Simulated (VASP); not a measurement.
# CsAuBr3: the band gap up a ladder of functionals, part 3 of 5

Aim: the band gap of CsAuBr3 at many levels of theory on one cell, with the cost of each. The start is a computed cell from the Materials Project.

VASP 6.6.1, plane waves and PAW; the level of theory is named at each step.

Still holding for the runs below: Spin-orbit coupling is off here; with elements this heavy it splits and shifts levels by tenths of an eV or more.

So far, least gap on mesh and path (eV): step 2 (bands, level LDA, k 3×3×3) 0.626; step 3 (bands, level r2SCAN, k 3×3×3) 0.679.

## (5) Bands with BLYP, k 3×3×3

This step: BLYP; plane waves and PAW (Cs_sv, Au, Br) (VASP 6.6.1).

BLYP comes from molecular chemistry and underbinds dense solids.

The input, INCAR:

```
SYSTEM = CsAuBr3
PREC = Accurate
ENCUT = 400
EDIFF = 1E-06
NELM = 100
ISMEAR = 0
SIGMA = 0.02
LREAL = .FALSE.
ALGO = Normal
GGA = B5
ALDAX = 1
AGGAX = 1
AGGAC = 1
ALDAC = 0
NBANDS = 65
LASPH = .TRUE.
LORBIT = 11
LWAVE = .FALSE.
LCHARG = .FALSE.
KPAR = 2
NCORE = 4
```

The input, POSCAR:

```
CsAuBr3
1.0
   -3.9050657301      3.9050657301      5.7306000995
    3.9050657301     -3.9050657301      5.7306000995
    3.9050657301      3.9050657301     -5.7306000995
Cs Au Br
2 2 6
Direct
    0.2500000000      0.7500000000      0.5000000000
    0.7500000000      0.2500000000      0.5000000000
    0.0000000000      0.0000000000      0.0000000000
    0.5000000000      0.5000000000      0.0000000000
    0.2869080200      0.2869080200      0.0000000000
    0.2254450000      0.7745550000      0.0000000000
    0.7130919800      0.7130919800      0.0000000000
    0.2254450000      0.2254450000      0.4508900000
    0.7745550000      0.2254450000      0.0000000000
    0.7745550000      0.7745550000      0.5491100000
```

The input, KPOINTS:

```
Automatic mesh
0
Gamma
3 3 3
0 0 0
```

The input, KPOINTS_OPT:

```
Line mode
12
Line-mode
Reciprocal
  0.00000000   0.00000000   0.00000000 GAMMA
  0.00000000   0.00000000   0.50000000 X

  0.00000000   0.00000000   0.50000000 X
 -0.23218090   0.23218090   0.50000000 Y

 -0.23218090   0.23218090   0.50000000 Y
 -0.36609045   0.36609045   0.36609045 S

 -0.36609045   0.36609045   0.36609045 S
  0.00000000   0.00000000   0.00000000 GAMMA

  0.00000000   0.00000000   0.00000000 GAMMA
  0.50000000   0.50000000  -0.50000000 Z

  0.50000000   0.50000000  -0.50000000 Z
  0.36609045   0.63390955  -0.36609045 S1

  0.36609045   0.63390955  -0.36609045 S1
  0.00000000   0.50000000   0.00000000 N

  0.00000000   0.50000000   0.00000000 N
  0.25000000   0.25000000   0.25000000 P

  0.25000000   0.25000000   0.25000000 P
  0.50000000   0.50000000  -0.23218090 Y1

  0.50000000   0.50000000  -0.23218090 Y1
  0.50000000   0.50000000  -0.50000000 Z

  0.00000000   0.00000000   0.50000000 X
  0.25000000   0.25000000   0.25000000 P
```

Potentials, in the order of the species: Cs_sv, Au and Br (PBE family, release 64).

Launch:

```bash
mpirun -np 8 vasp_std
```

What it wrote:

```text
[banner, memory and clock lines left out]
running    8 mpi-ranks, on    1 nodes
[...]
[... a notice as in an earlier step ...]

 LDA part: xc-table for (Slater(with rela. corr.)+VWN5), standard interpolation
 POSCAR, INCAR and KPOINTS ok, starting setup
[...]
entering main loop
       N       E                     dE             d eps       ncg     rms          rms(c)
DAV:   1     0.482382130709E+03    0.48238E+03   -0.29127E+04   780   0.866E+02
DAV:   2     0.130780797282E+02   -0.46930E+03   -0.44806E+03   990   0.192E+02
DAV:   3    -0.259387788344E+02   -0.39017E+02   -0.38722E+02   936   0.591E+01
DAV:   4    -0.264291005743E+02   -0.49032E+00   -0.48980E+00   912   0.756E+00
[...]
DAV:  12    -0.235257800536E+02   -0.17139E-04   -0.93313E-05   904   0.598E-02    0.207E-02
DAV:  13    -0.235257912395E+02   -0.11186E-04   -0.17623E-05   895   0.184E-02    0.409E-03
DAV:  14    -0.235257915439E+02   -0.30437E-06   -0.15871E-06   768   0.550E-03
   1 F= -.23525792E+02 E0= -.23525792E+02  d E =-.257634E-29
 Start KPOINTS_OPT (optional k-point list driver)
k-point batch [1-6\132]
       N       E                     dE             ncg
DAV:   1     0.762500780793E+03   -0.60472E+03      780
DAV:   2    -0.204883512501E+04   -0.28113E+04     1012
DAV:   3    -0.228446186712E+04   -0.23563E+03      912
DAV:   4    -0.228740309191E+04   -0.29412E+01      904
DAV:   5    -0.228743616378E+04   -0.33072E-01      912
DAV:   6    -0.228743692879E+04   -0.76501E-03      904
DAV:   7    -0.228743695283E+04   -0.24038E-04      928
DAV:   8    -0.228743695365E+04   -0.82407E-06      680
[...]
k-point batch [127-132\132]
       N       E                     dE             ncg
DAV:   1     0.716891634852E+03   -0.74757E+04      780
DAV:   2    -0.209153807915E+04   -0.28084E+04      999
DAV:   3    -0.230712023530E+04   -0.21558E+03      960
DAV:   4    -0.230968329326E+04   -0.25631E+01      920
DAV:   5    -0.230971320055E+04   -0.29907E-01      992
DAV:   6    -0.230971389854E+04   -0.69800E-03      944
DAV:   7    -0.230971392089E+04   -0.22348E-04      984
DAV:   8    -0.230971392165E+04   -0.76112E-06      760
```

Elapsed: 2 min, on 8 MPI ranks of Intel Xeon 6975P-C (Granite Rapids), shared host; peak memory 2.2 GiB; 15 min of CPU time.

From OUTCAR (step 5):

```text
  Total        6.9991179      6.9991179      6.8100224      0.0000000      0.0000000     -0.0000000
  in kB       32.0802024     32.0802024     31.2134900      0.0000000      0.0000000     -0.0000000
  external PRESSURE =      31.7912983 kB  Pullay stress =       0.0000000 kB

 POSITION                                       TOTAL-FORCE (eV/Angst)
 -----------------------------------------------------------------------------------
      3.90507      0.00000      2.86530         0.000000     -0.000000      0.000000
      0.00000      3.90507      2.86530         0.000000     -0.000000      0.000000
      0.00000      0.00000      0.00000         0.000000     -0.000000      0.000000
      0.00000      0.00000      5.73060         0.000000     -0.000000      0.000000
      0.00000      0.00000      3.28831         0.000000     -0.000000     -0.435377
      2.14431     -2.14431      5.73060        -0.303844      0.303844     -0.000000
      0.00000      0.00000      8.17289         0.000000     -0.000000      0.435377
      1.76076      1.76076      0.00000         0.303844      0.303844     -0.000000
     -2.14431      2.14431      5.73060         0.303844     -0.303844      0.000000
      2.14431      2.14431      5.73060        -0.303844     -0.303844      0.000000
 -----------------------------------------------------------------------------------
    total drift:                                0.000000     -0.000000     -0.000000

  FREE ENERGIE OF THE ION-ELECTRON SYSTEM (eV)
  ---------------------------------------------------
  free  energy   TOTEN  =       -23.5257915439 eV

  energy  without entropy=      -23.5257915439  energy(sigma->0) =      -23.52579154

[... 2 parts as in an earlier step ...]

[... 1 further part left out ...]
[key lines of the parts left out:]
E-fermi :   1.0725
```

At this level the cell is under a pressure of 3.2 GPa, so at these settings it is away from equilibrium.

Electronic bands along the path, in eV, zero at the valence-band top; v1 is the highest filled band, c1 the lowest empty one:

```
          point     v4     v3     v2     v1    c1    c2    c3    c4
              Γ  -0.70  -0.69  -0.57  -0.57  1.49  2.64  4.44  4.95
0.45 of the way  -0.85  -0.70  -0.59  -0.30  1.14  2.90  4.89  5.26
              X  -1.04  -0.89  -0.80  -0.61  1.60  4.16  5.39  5.71
0.45 of the way  -1.03  -0.89  -0.80  -0.63  1.44  4.20  4.96  5.80
              Y  -0.87  -0.77  -0.69  -0.45  1.03  4.37  4.42  6.13
0.55 of the way  -0.84  -0.75  -0.70  -0.47  1.00  4.22  4.41  5.93
              S  -0.83  -0.75  -0.70  -0.58  1.04  4.16  4.36  5.84
0.55 of the way  -0.88  -0.69  -0.62  -0.05  0.85  2.84  4.78  5.08
              Γ  -0.70  -0.69  -0.57  -0.57  1.49  2.64  4.44  4.95
0.45 of the way  -0.84  -0.70  -0.69  -0.69  1.49  2.80  4.74  5.38
              Z  -1.13  -0.71  -0.71  -0.71  1.49  4.04  5.50  5.55
0.45 of the way  -1.03  -0.74  -0.72  -0.71  1.38  4.07  5.11  5.63
             S1  -0.83  -0.75  -0.70  -0.58  1.04  4.16  4.36  5.84
0.45 of the way  -0.90  -0.80  -0.69  -0.27  0.77  3.85  3.91  5.76
              N  -0.87  -0.85  -0.67  -0.11  0.62  3.50  3.64  5.55
0.45 of the way  -0.93  -0.87  -0.73  -0.73  1.12  3.71  4.07  5.80
              P  -1.07  -0.89  -0.78  -0.78  1.44  4.06  4.77  6.20
0.55 of the way  -0.94  -0.89  -0.81  -0.68  1.33  4.15  4.56  5.90
             Y1  -0.87  -0.77  -0.69  -0.45  1.03  4.37  4.42  6.13
0.55 of the way  -0.82  -0.76  -0.73  -0.72  1.27  4.10  4.95  5.71
              Z  -1.13  -0.71  -0.71  -0.71  1.49  4.04  5.50  5.55
      jump to X  -1.04  -0.89  -0.80  -0.61  1.60  4.16  5.39  5.71
0.45 of the way  -1.03  -0.89  -0.82  -0.65  1.53  4.13  5.01  5.82
              P  -1.07  -0.89  -0.78  -0.78  1.44  4.06  4.77  6.20
```

Of the projections kept (Cs, Au, Br), the largest for each band there; the rest of the weight can lie on other orbitals:

```
point       v4       v3       v2       v1       c1       c2       c3       c4
    Γ  Br 1.00  Au 0.79  Br 0.80  Br 0.80  Br 0.55  Au 0.50  Br 0.52  Au 0.40
    X  Br 0.71  Br 0.76  Br 0.57  Br 0.82  Br 0.53  Au 0.52  Au 0.54  Br 0.49
    Y  Br 0.90  Br 0.59  Br 0.70  Au 0.53  Br 0.54  Au 0.53  Au 0.54  Cs 0.46
    S  Br 1.00  Br 0.61  Br 0.63  Au 0.55  Br 0.55  Au 0.54  Au 0.55  Br 0.49
    Γ  Br 1.00  Au 0.79  Br 0.80  Br 0.80  Br 0.55  Au 0.50  Br 0.52  Au 0.40
    Z  Br 0.68  Br 0.61  Br 0.61  Br 1.00  Br 0.55  Au 0.53  Au 0.53  Br 0.46
```

The gap is 0.62 eV, indirect. The direct gap lies only 0.015 eV higher. Against LDA that is -0.01 eV; the cost is about the same.

## (6) Starting orbitals for the hybrid

This step: LDA; plane waves and PAW (Cs_sv, Au, Br) (VASP 6.6.1).

A hybrid converges badly from random orbitals, so a cheap semilocal run writes a WAVECAR on the same mesh first.

The input, INCAR:

```
SYSTEM = CsAuBr3
PREC = Accurate
ENCUT = 400
EDIFF = 1E-05
NELM = 100
ISMEAR = 0
SIGMA = 0.02
LREAL = .FALSE.
ALGO = Normal
GGA = CA
NBANDS = 51
LASPH = .TRUE.
LORBIT = 11
LWAVE = .TRUE.
LCHARG = .FALSE.
KPAR = 2
NCORE = 4
```

POSCAR is that of step 5.

KPOINTS is that of step 5.

Launch:

```bash
mpirun -np 8 vasp_std
```

What it wrote:

```text
[banner, memory and clock lines left out]
running    8 mpi-ranks, on    1 nodes
 distrk:  each k-point on    4 cores,    2 groups
 distr:  one band on    4 cores,    1 groups

 POSCAR found type information on POSCAR CsAuBr
 POSCAR found :  3 types and      10 ions
 [... a notice as in an earlier step ...]

 LDA part: xc-table for (Slater(with rela. corr.)+CA(PZ))
 , standard interpolation
 POSCAR, INCAR and KPOINTS ok, starting setup
 FFT: planning ... GRIDC
 FFT: planning ... GRID_SOFT
 FFT: planning ... GRID
 WAVECAR not read
 entering main loop
       N       E                     dE             d eps       ncg     rms          rms(c)
DAV:   1     0.515628197903E+03    0.51563E+03   -0.29952E+04   612   0.111E+03
DAV:   2     0.106684107711E+02   -0.50496E+03   -0.48621E+03   780   0.225E+02
DAV:   3    -0.346572444328E+02   -0.45326E+02   -0.45009E+02   712   0.754E+01
DAV:   4    -0.354482486919E+02   -0.79100E+00   -0.78896E+00   736   0.111E+01
DAV:   5    -0.354637567490E+02   -0.15508E-01   -0.15491E-01   701   0.141E+00    0.163E+01
DAV:   6    -0.326953092818E+02    0.27684E+01   -0.12828E+01   650   0.207E+01    0.124E+01
DAV:   7    -0.326535633450E+02    0.41746E-01   -0.19704E+00   690   0.654E+00    0.607E+00
DAV:   8    -0.326093834367E+02    0.44180E-01   -0.18062E-01   712   0.242E+00    0.225E+00
DAV:   9    -0.326014520347E+02    0.79314E-02   -0.28920E-02   720   0.115E+00    0.462E-01
DAV:  10    -0.326010192060E+02    0.43283E-03   -0.41588E-03   720   0.330E-01    0.209E-01
DAV:  11    -0.326010167331E+02    0.24729E-05   -0.11439E-03   672   0.177E-01    0.879E-02
DAV:  12    -0.326009793771E+02    0.37356E-04   -0.17444E-04   696   0.102E-01    0.229E-02
DAV:  13    -0.326009803565E+02   -0.97940E-06   -0.22755E-05   544   0.183E-02
   1 F= -.32600980E+02 E0= -.32600980E+02  d E =-.398400E-24
 writing wavefunctions
```

It took 7.4 s on 8 MPI ranks; peak memory 1.6 GiB.

From OUTCAR (step 6):

```text
   k-points           NKPTS =      6   k-points in BZ     NKDIM =      6   number of bands    NBANDS=     51

   NELECT =      82.0000    total number of electrons

 E-fermi :   0.3612

 k-point     1 :       0.0000    0.0000    0.0000
  band No.  band energies     occupation
    ...
     37      -0.6980      2.00000
     38      -0.3745      2.00000
     39      -0.2108      2.00000
     40      -0.1158      2.00000
     41      -0.1158      2.00000
     42       1.9025      0.00000
     43       2.9299      0.00000
     44       4.5125      0.00000
     45       5.0734      0.00000
     46       5.1591      0.00000
    ...

  Total       -5.2823018     -5.2823018     -5.0340523      0.0000000     -0.0000000     -0.0000000
  in kB      -24.2112383    -24.2112383    -23.0733959      0.0000000     -0.0000000     -0.0000000
  external PRESSURE =     -23.8319575 kB  Pullay stress =       0.0000000 kB

 POSITION                                       TOTAL-FORCE (eV/Angst)
 -----------------------------------------------------------------------------------
      3.90507      0.00000      2.86530         0.000000      0.000000      0.000000
      0.00000      3.90507      2.86530        -0.000000      0.000000      0.000000
      0.00000      0.00000      0.00000         0.000000      0.000000      0.000000
      0.00000      0.00000      5.73060        -0.000000      0.000000      0.000000
      0.00000      0.00000      3.28831        -0.000000      0.000000      0.243136
      2.14431     -2.14431      5.73060         0.043427     -0.043427      0.000000
      0.00000      0.00000      8.17289        -0.000000      0.000000     -0.243136
      1.76076      1.76076      0.00000        -0.043427     -0.043427      0.000000
     -2.14431      2.14431      5.73060        -0.043427      0.043427     -0.000000
      2.14431      2.14431      5.73060         0.043427      0.043427     -0.000000
 -----------------------------------------------------------------------------------
    total drift:                                0.000000     -0.000000     -0.000000

  FREE ENERGIE OF THE ION-ELECTRON SYSTEM (eV)
  ---------------------------------------------------
  free  energy   TOTEN  =       -32.6009803565 eV

  energy  without entropy=      -32.6009803565  energy(sigma->0) =      -32.60098036

[... 7 parts as in an earlier step ...]

[... 9 further parts left out ...]
```

The gap is read on the k-mesh alone, so it is an upper bound where the band edges lie off the mesh.

This step gave:

| Property | Result |
| --- | --- |
| SCF cycles | 13 |
| bands | 51 |
| free energy (TOTEN) | -32.60 eV |
| Fermi energy | 0.3612 eV |
| pressure | -2.383 GPa |
| valence top at k | 0.3333, 0, 0 |
| conduction bottom at k | 0.3333, 0, 0 |
| least direct gap at k | 0.3333, 0, 0 |
| gap on the k-mesh | 1.021 eV |
| least direct gap on the k-mesh | 1.021 eV |

Force by atom:

```
atom  x (eV/Å)  y (eV/Å)  z (eV/Å)   size
 Cs1     0.000     0.000     0.000  0.000
 Cs2     0.000     0.000     0.000  0.000
 Au3     0.000     0.000     0.000  0.000
 Au4     0.000     0.000     0.000  0.000
 Br5     0.000     0.000     0.243  0.243
 Br6     0.043    -0.043     0.000  0.061
 Br7     0.000     0.000    -0.243  0.243
 Br8    -0.043    -0.043     0.000  0.061
 Br9    -0.043     0.043     0.000  0.061
Br10     0.043     0.043     0.000  0.061
```

[end of part 3 of 5]

[Lines on the potential files, build, host, timing and source positions are cut from VASP's logs without a mark.]

[Logs are printed without paths, hosts, clocks, repeated set-up lines and the standing remarks that a program may print on its own settings, such as how far it seeks lower states.]

[Hosts, paths, dates, database ids (printed as entryN), source tags and the programs' standing remarks are cut or masked in the printed files.]

[A measured line is paired with the nearest computed mode of its activity, which favours agreement.]

[In band tables of VASP the shares of atoms and orbitals are scaled to a sum of 1 inside the atoms' spheres.]
